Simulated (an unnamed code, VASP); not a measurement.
# WS2 in two plane-wave programs

Aim: how closely do two programs agree when they are given the same cell, functional and k mesh? The cell is taken from a series of runs on this material, whose earlier steps may have relaxed, scaled, displaced or heated it; both programs get it as it stands.

Main program and level: unnamed code; plane waves, with VASP 6.6.1 beside it; PBEsol.

## 1. The starting structure

It takes space group P6_3/mmc (No. 194, hexagonal). Conventional cell: a = 3.180 Å, b = 3.180 Å, c = 12.500 Å, α = 90.00°, β = 90.00°, γ = 120.00°. Nearest to W lie 6 S at 2.45 Å. S has 3 W at 2.45 Å nearest. Farther neighbours and most contacts between anions are not listed.

## 2. The unnamed code: relaxation of cell and atoms, PBEsol, pair 1

The unnamed code runs on its default PAW (the set named soft_2) files.

The relaxed volume is the usual yardstick between codes: in a stiff, nearly cubic crystal its relative difference is about their pressure difference at one cell divided by the bulk modulus.

input.yaml reads:

```yaml
crystal:
  lattice:
    - [3.18, 0.0, 0.0]
    - [-1.59, 2.753960784, 0.0]
    - [0.0, 0.0, 12.5]
  atoms:
    - { symbol: W, position: [0.3333333333, 0.6666666667, 0.25] }
    - { symbol: W, position: [0.6666666667, 0.3333333333, 0.75] }
    - { symbol: S, position: [0.3333333333, 0.6666666667, 0.62] }
    - { symbol: S, position: [0.6666666667, 0.3333333333, 0.12] }
    - { symbol: S, position: [0.3333333333, 0.6666666667, 0.88] }
    - { symbol: S, position: [0.6666666667, 0.3333333333, 0.38] }
kpoints:
  mp_grid: { grid: [9, 9, 2] }
hamiltonian:
  xc: pbesol
scf:
  occupations: { method: gaussian, width: 0.1 }
output:
  forces: true
  stress: true
  eigenvalues: true
relax:
  adjacent_minimum: "off"
  f_tol: 0.05
  max_steps: 80
  cell: { stress_tol: 0.5 }
```

On the command line:

```bash
> dft run input.yaml --threads 4 --pin off --max-ram 14336MiB --backend cpu --events-out ev --progress --plain --runs-dir out
```

Numbers of over 12 decimals in the logs are rounded to 6 here.

Output:

```text
The last accepted step is kept in <dir> (removed where the run ends without a failure and the disk answers)
Engine: dft, aarch64-unknown-linux-gnu
Pseudopotentials: kind: paw
Pseudopotential: W, paw, valence charge 14, recommended cutoff 420 eV (normal), W.paw
Pseudopotential: S, paw, valence charge 6, recommended cutoff 420 eV (normal), S.paw
Functional definition: PBEsol
  exchange = pbesol_x
  correlation = pbesol_c
Crystal: 6 atoms, lattice volume = 109.470 Å³
Basis set: ecut = 420 eV, 2129 PW (Γ), exchange–correlation on 48×48×180 points (8 copies of the dense FFT grid, shifted against one another)
Bands: 32, of which v1, the nominal top of the filled ones, is band 26 counted from 1 (25 counted from 0)
Symmetry: 24 space group operations
Space group: P63/mmc (ITA 194), of the structure as read, at distance tolerance 4.8e-5 Å
k-points: 24 of 162
Non-local potential: W, projectors of the file, l = 0: 3, l = 1: 2, l = 2: 2, l = 3: 1
Non-local potential: S, projectors of the file, l = 0: 2, l = 1: 2, l = 2: 2
PAW form: soft (Blöchl's): semilocal exchange-correlation on the pseudo side does not see the compensation charge
PAW frozen core: W, regenerated for the run's functional, and the local potential with it (the file was generated under x = pbe(κ = 0.804, μ = 0.219515), c = pbe(β = 0.066725))
PAW frozen core: S, regenerated for the run's functional, and the local potential with it (the file was generated under x = pbe(κ = 0.804, μ = 0.219515), c = pbe(β = 0.066725))
PAW one-centre angular grid: W, 590 points (default); XC on 64 Gauss nodes
PAW one-centre angular grid: S, 110 points (default); XC on 64 Gauss nodes
Initial density: superposition of atomic densities (neutral atoms: chi_scale 0, normalization atom), corrected by the library's trained network
Initial wavefunctions: pseudopotential atomic-orbital guess
Functional: x = pbesol(κ = 0.804, μ = 0.123457), c = pbesol(β = 0.046)
SCF iter   1: F=—  HF=-24057.959339 eV  |F-HF|=—  |Δ(HF+E_count)|=         —  Δρ=8.18e-3  dr2=1.25e-1  ethr=1.77e-3  ⟨swp⟩=5.7  Hψ=3342  notcnv=0
preconditioner: auto → Resta (q_TF=auto, 2.410 Å⁻¹)  ε∞=7.9  [insulator: Δε(μ)=1.052 eV  Ē_g=8.088 eV  σ=0.100 eV  W_gap=1.00  n_scr=26 (ndim 8)  ℏωp=21.3 eV  f_vac=0.015  D(μ)=0.00/eV (n_scr^D=0)  ε∞_Penn≈7.9]
SCF iter   2: F=—  HF=-24057.946058 eV  |F-HF|=—  |Δ(HF+E_count)|=   1.33e-2  Δρ=3.19e-3  dr2=7.25e-3  ethr=2.41e-4  ⟨swp⟩=2.1  Hψ=1174  notcnv=0  defer=19
SCF iter   3: F=—  HF=-24057.947083 eV  |F-HF|=—  |Δ(HF+E_count)|=   1.03e-3  Δρ=1.84e-3  dr2=1.95e-3  ethr=1.39e-5  ⟨swp⟩=2.4  Hψ=1013  notcnv=0  defer=19
SCF iter   4: F=—  HF=-24057.947890 eV  |F-HF|=—  |Δ(HF+E_count)|=   8.07e-4  Δρ=3.25e-4  dr2=1.08e-4  ethr=3.75e-6  ⟨swp⟩=2.2  Hψ=1093  notcnv=0  defer=19
SCF iter   5: F=—  HF=-24057.947940 eV  |F-HF|=—  |Δ(HF+E_count)|=   4.96e-5  Δρ=4.81e-5  dr2=5.26e-6  ethr=2.08e-7  ⟨swp⟩=2.0  Hψ=1083  notcnv=0  defer=19
SCF iter   6: F=—  HF=-24057.947937 eV  |F-HF|=—  |Δ(HF+E_count)|=   3.15e-6  Δρ=1.13e-5  dr2=2.87e-7  ethr=1.01e-8  ⟨swp⟩=2.0  Hψ=1120  notcnv=0  defer=19
SCF iter   7: F=-24057.947937 eV  HF=-24057.947937 eV  |F-HF|=6.50e-9  |Δ(HF+E_count)|=   2.50e-7  Δρ=2.52e-6  dr2=7.55e-9  ethr=1.92e-10  ⟨swp⟩=9.3  Hψ=3488  notcnv=0
SCF 1 converged in 7 iterations: F = -24057.947937 eV  dr2 = 7.55e-9
  greatest PAW one-centre occupation: 1.000 electrons in one spin orbital (limit 2), on the W atom at site 1 (counted from 0), in its partial waves of l = 0
relax step   1: F+E_penalty+E_count = -24057.94793678 eV  Δ(F+E_penalty+E_count) = +0.000e0 eV  max|allowed force component| = 1.302e0 eV/Å  Δτ_max = 0.0000 Å  P = -8.647 GPa  Ω = 109.470 Å³  (7 SCF iters, dr2 threshold 1.00e-7 eV, accepted)
[...]
relax step   3: F+E_penalty+E_count = -24058.15402006 eV  Δ(F+E_penalty+E_count) = -8.248e-2 eV  max|allowed force component| = 1.415e-1 eV/Å  Δτ_max = 0.0792 Å  P = +0.102 GPa  Ω = 106.710 Å³  energy of the carried Pulay correction = +4.019e-4 eV  (6 SCF iters, dr2 threshold 6.00e-7 eV, accepted)
[...]
relax step   4: F+E_penalty+E_count = -24058.15877372 eV  Δ(F+E_penalty+E_count) = -4.754e-3 eV  max|allowed force component| = 4.727e-2 eV/Å  Δτ_max = 0.0145 Å  P = +0.072 GPa  Ω = 107.718 Å³  energy of the carried Pulay correction = +2.539e-4 eV  (5 SCF iters, dr2 threshold 6.00e-7 eV, accepted)
[...]
relax step   5: F+E_penalty+E_count = -24058.15851143 eV  Δ(F+E_penalty+E_count) = +2.623e-4 eV  max|allowed force component| = 4.733e-2 eV/Å  Δτ_max = 0.0000 Å  P = +0.073 GPa  Ω = 107.718 Å³  stress off target by 2.45e-1 GPa  SCF on the basis re-selected at this cell (its energy is not comparable with the rows above)  (5 SCF iters)
basis re-selected at this cell: Δ(F+E_penalty+E_count) = +2.623e-4 eV, ΔP = +0.001 GPa vs the last step (what re-selecting the basis moved, of the pressure what is left beyond the Pulay correction that the steps carried, after the strain that the cell walked since its last selection, with what the two solves' SCF thresholds leave and, on support functions, any second-order correction that the steps lacked; it is no m [...]
SCF converged after 5 iterations
Free energy (F): -24058.158511 eV
Harris-Foulkes:  -24058.158511 eV  (|F-HF|=3.27e-11)
Internal energy: -24058.158511 eV  (E = F + TS)
E sigma→0 (E₀):  -24058.158511 eV
Fermi energy:    11.880383 eV
--- Per-component energies (eV) ---
  E_band       = -388.649021
  E_kinetic    = 1334.061835
  E_local      = -3692.082113  (includes V_loc(G=0)·N_el)
  E_nonlocal   = 120.667752
  E_hartree    = 1476.920608
  E_xc         = -917.638948
  E_vxc        = -830.293898  (∫ρ·V_xc dr)
  E_paw        = -19209.058314  (= ΣΔE_a)
  E_vpaw       = -274.843509  (= ΣTr[D̂ρ^β])
  E_aug_tail   = -0.000138  (compensation charges beyond the density's cutoff)
  E_ewald      = -3171.720577
  E_core_change = 0.691382  (= ΣΔE_core)
  E_smearing   = -0.000000  (= −TS)
  E_closure    = 0.000000  (closes the sum)
  Σ components = -24058.158511   (vs F -24058.158511, Δ=0.00e0)
--- Forces (eV/Å), atoms counted from 1 ---
  atom   1  W     -0.00000000     0.00000000    -0.00000000
  atom   2  W     -0.00000000    -0.00000000     0.00000000
  atom   3  S     -0.00000000     0.00000000     0.04733178
  atom   4  S      0.00000000    -0.00000000     0.04733178
  atom   5  S      0.00000000     0.00000000    -0.04733178
  atom   6  S     -0.00000000    -0.00000000    -0.04733178
  max |Σ_I F_I| component: 6.94e-18 eV/Å
--- Stress (GPa, compression-positive) ---
        0.231950      -0.000000      -0.000000
       -0.000000       0.231950       0.000000
       -0.000000       0.000000      -0.244932
  P = ⅓ Tr σ = 0.0730 GPa (0.730 kbar)
--- Band table (eV; the first three rows and the last of 24) ---
  k-point 0: bands = [... 22 lower, 9.2333, 9.7051, 10.1296, 11.3090, 13.7510, 13.7510, 13.7588, 13.7588, ... 2 higher]
  k-point 1: bands = [... 22 lower, 9.2145, 9.2145, 10.9774, 10.9774, 13.7485, 13.7485, 13.7485, 13.7485, ... 2 higher]
  k-point 2: bands = [... 22 lower, 9.2147, 9.9891, 10.1486, 10.9626, 13.3716, 13.5846, 13.6483, 13.6847, ... 2 higher]
  k-point 23: bands = [... 22 lower, 8.3106, 8.3106, 10.7493, 10.7493, 12.7280, 12.7280, 13.9520, 13.9520, ... 2 higher]
--- Relaxed structure (4 steps of the walk, 4 accepted, 1 SCFs on fresh bases) ---
  F+E_penalty+E_count = -24058.15851143 eV   max|allowed force component| = 4.733e-2 eV/Å   (the final SCF, on the basis selected at the relaxed cell)
  cell:  # Å, volume = 107.7179 Å³
    - [3.142322, 0, 0]
    - [-1.571161, 2.721330, 0]
    - [0, 0.0, 12.596679]
  atoms:
    - { symbol: W, position: [0.333333, 0.666667, 0.250000] }
    - { symbol: W, position: [0.666667, 0.333333, 0.750000] }
    - { symbol: S, position: [0.333333, 0.666667, 0.625283] }
    - { symbol: S, position: [0.666667, 0.333333, 0.125283] }
    - { symbol: S, position: [0.333333, 0.666667, 0.874717] }
    - { symbol: S, position: [0.666667, 0.333333, 0.374717] }
```

It took 6.8 s on 4 threads of Arm Neoverse V1, shared host; peak memory 0.46 GiB.

The column dr2 measures how far the density is from self-consistency, as an energy; F and HF (Harris–Foulkes) agree once it is small.

(Continued in part 2 of 2.)

[Lines on the potential files, build, host, timing and source positions are cut from VASP's logs without a mark.]

[Logs are printed without paths, hosts, clocks, repeated set-up lines and the standing remarks that a program may print on its own settings, such as how far it seeks lower states.]

[Hosts, paths, dates, database ids (printed as entryN), source tags and the programs' standing remarks are cut or masked in the printed files.]

[VASP runs that did not converge can be left out without a line of their own.]
